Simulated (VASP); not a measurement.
# VASP 6.6.1 run: NbAgO₃

INCAR

```
IBRION = -1
NELM = 85
LREAL = .FALSE.
ENCUT = 520
SIGMA = 0.2
ISMEAR = 1
GGA = PE
LWAVE = .FALSE.
NBANDS = 29
EDIFF = 1E-7
PREC = Accurate
NSW = 0
BMIX = 0.5
LCHARG = .FALSE.
ISIF = 2
LASPH = .TRUE.
```

KPOINTS

```
KPOINTS created by Atomic Simulation Environment
0
Gamma
6 6 6
0 0 0
```

POSCAR

```
Nb Ag O
 1.0000000000000000
     3.9614601411568522    0.0000000000000000    0.0000000000000000
    -0.0000000000000000    3.9614601411568522   -0.0000000000000000
     0.0000000000000000   -0.0000000000000000    3.9614601411568522
 Nb  Ag  O
   1   1   3
Cartesian
  0.0000000000000000 -0.0000000000000000 -0.0000000000000000
  1.9807300705784261  1.9807300705784261  1.9807300705784261
  1.9807300705784261  0.0000000000000000  0.0000000000000000
 -0.0000000000000000  1.9807300705784261 -0.0000000000000000
  0.0000000000000000 -0.0000000000000000  1.9807300705784261
```

The recommended PBE PAW datasets give the neutral cell 42 valence electrons.

Command

```
mpirun -np 1 vasp_std
```

OSZICAR

```
N       E                     dE             d eps       ncg     rms          rms(c)
DAV:   1     0.392679453475E+03    0.39268E+03   -0.23234E+04  1160   0.147E+03
DAV:   2    -0.185673361722E+02   -0.41125E+03   -0.39574E+03  1419   0.452E+02
DAV:   3    -0.443257495285E+02   -0.25758E+02   -0.25396E+02  1422   0.112E+02
DAV:   4    -0.459853674783E+02   -0.16596E+01   -0.16568E+01  2055   0.256E+01
DAV:   5    -0.459962039760E+02   -0.10836E-01   -0.10833E-01  1399   0.192E+00    0.193E+01
DAV:   6    -0.380070748411E+02    0.79891E+01   -0.42801E+01  1696   0.515E+01    0.100E+01
DAV:   7    -0.370802488182E+02    0.92683E+00   -0.70634E+00  1724   0.207E+01    0.468E+00
DAV:   8    -0.370167249766E+02    0.63524E-01   -0.45864E-01  1728   0.593E+00    0.196E+00
DAV:   9    -0.370225312467E+02   -0.58063E-02   -0.73159E-02  1750   0.217E+00    0.725E-01
DAV:  10    -0.370142106260E+02    0.83206E-02   -0.32977E-02  1638   0.170E+00    0.173E-01
DAV:  11    -0.370141106286E+02    0.99997E-04   -0.35611E-03  1503   0.500E-01    0.564E-02
DAV:  12    -0.370141058408E+02    0.47878E-05   -0.12662E-04  1793   0.869E-02    0.399E-02
DAV:  13    -0.370140923230E+02    0.13518E-04   -0.93817E-05  1734   0.985E-02    0.942E-03
DAV:  14    -0.370140962935E+02   -0.39705E-05   -0.17147E-05  1951   0.256E-02    0.482E-03
DAV:  15    -0.370140969298E+02   -0.63623E-06   -0.24699E-06  1698   0.132E-02    0.403E-03
DAV:  16    -0.370140963544E+02    0.57538E-06   -0.14649E-06  1643   0.119E-02    0.598E-04
DAV:  17    -0.370140963317E+02    0.22713E-07   -0.73735E-08   822   0.169E-03
   1 F= -.37014096E+02 E0= -.37020826E+02  d E =0.201892E-01
```

From OUTCAR

```
k-points           NKPTS =     20   k-points in BZ     NKDIM =     20   number of bands    NBANDS=     29

   NELECT =      42.0000    total number of electrons

   dimension x,y,z NGX =    30 NGY =   30 NGZ =   30
   dimension x,y,z NGXF=    60 NGYF=   60 NGZF=   60

  energy-cutoff  :      520.00
  volume of cell :       62.17
      direct lattice vectors                 reciprocal lattice vectors
     3.961460141  0.000000000  0.000000000     0.252432175  0.000000000  0.000000000
     0.000000000  3.961460141  0.000000000     0.000000000  0.252432175  0.000000000
     0.000000000  0.000000000  3.961460141     0.000000000  0.000000000  0.252432175

 k-points in reciprocal lattice and weights: KPOINTS created by Atomic Simulation Env
   0.00000000  0.00000000  0.00000000       0.005
   0.16666667  0.00000000  0.00000000       0.028
   0.33333333  0.00000000  0.00000000       0.028
   0.50000000  0.00000000  0.00000000       0.014
   0.16666667  0.16666667  0.00000000       0.056
   0.33333333  0.16666667  0.00000000       0.111
   0.50000000  0.16666667  0.00000000       0.056
   0.33333333  0.33333333  0.00000000       0.056
   ...

 E-fermi :   5.2328

 k-point     1 :       0.0000    0.0000    0.0000
  band No.  band energies     occupation
      1     -49.9178      2.00000
      2     -25.9951      2.00000
      3     -25.9951      2.00000
      4     -25.9951      2.00000
      5     -12.4946      2.00000
      6     -11.9398      2.00000
      7     -11.9398      2.00000
      8       2.3112      2.00000
      9       2.3112      2.00000
     10       2.3112      2.00000
     11       3.5757      2.00000
     12       3.5757      2.00000
     13       3.6587      2.00000
     14       3.6587      2.00000
     15       3.6587      2.00000
     16       3.8085      2.00000
     17       3.8085      2.00000
     18       3.8085      2.00000
     19       4.1344      2.00000
     20       4.1344      2.00000
     21       4.1344      2.00000
     22       6.8561     -0.00000
     23       6.8561     -0.00000
     24       6.8561     -0.00000
     25       7.0583     -0.00000
     26      10.5855      0.00000
     27      10.5855      0.00000
     28      17.4479      0.00000
     29      17.4479      0.00000

 k-point     2 :       0.1667    0.0000    0.0000
  band No.  band energies     occupation
      1     -49.9170      2.00000
      2     -26.0346      2.00000
      3     -25.9938      2.00000
      4     -25.9938      2.00000
      5     -12.3952      2.00000
      6     -11.9323      2.00000
      7     -11.7557      2.00000
      8       1.7722      2.00000
      9       2.2067      2.00000
     10       2.2067      2.00000
     11       2.9993      2.00000
     12       3.0086      2.00000
     13       3.0086      2.00000
     14       3.1642      2.00000
     15       3.6535      2.00000
     16       3.6891      2.00000
     17       3.9719      2.00000
     18       3.9719      2.00000
     19       4.3722      2.00000
     20       4.3835      2.00000
     21       4.3835      2.00000
     22       6.8156     -0.00000
     23       7.5368     -0.00000
     24       7.5368     -0.00000
     25       7.7093     -0.00000
     26      10.5898      0.00000
     27      11.6584      0.00000
     28      15.5153      0.00000
     29      17.3070      0.00000

 ...

  Total        1.6821615      1.6821615      1.6821615      0.0000000     -0.0000000     -0.0000000
  in kB       43.3523254     43.3523254     43.3523254      0.0000000     -0.0000000     -0.0000000
  external PRESSURE =      43.3523254 kB  Pullay stress =       0.0000000 kB

 POSITION                                       TOTAL-FORCE (eV/Angst)
 -----------------------------------------------------------------------------------
      0.00000      0.00000      0.00000         0.000000      0.000000      0.000000
      1.98073      1.98073      1.98073         0.000000      0.000000      0.000000
      1.98073      0.00000      0.00000         0.000000      0.000000      0.000000
      0.00000      1.98073      0.00000         0.000000      0.000000      0.000000
      0.00000      0.00000      1.98073         0.000000      0.000000      0.000000
 -----------------------------------------------------------------------------------
    total drift:                                0.000000     -0.000000      0.000000

  FREE ENERGIE OF THE ION-ELECTRON SYSTEM (eV)
  ---------------------------------------------------
  free  energy   TOTEN  =       -37.0140963317 eV

  energy  without entropy=      -37.0342855410  energy(sigma->0) =      -37.02082607
```

It converged. Results: gap between bands v and c on the k mesh 1.43 eV; least direct gap on the k mesh 1.60 eV; pressure 4.3 GPa. Band v is the last that the valence electrons fill when counted band by band, and c is the next.

On sound settings PBE gives a gap of 1.43 eV on its mesh and a pressure of 4.3 GPa for the intended cell.

The run took about 40 s on one core of a shared host (Intel Xeon Platinum 8488C) and held 0.19 GiB at most.
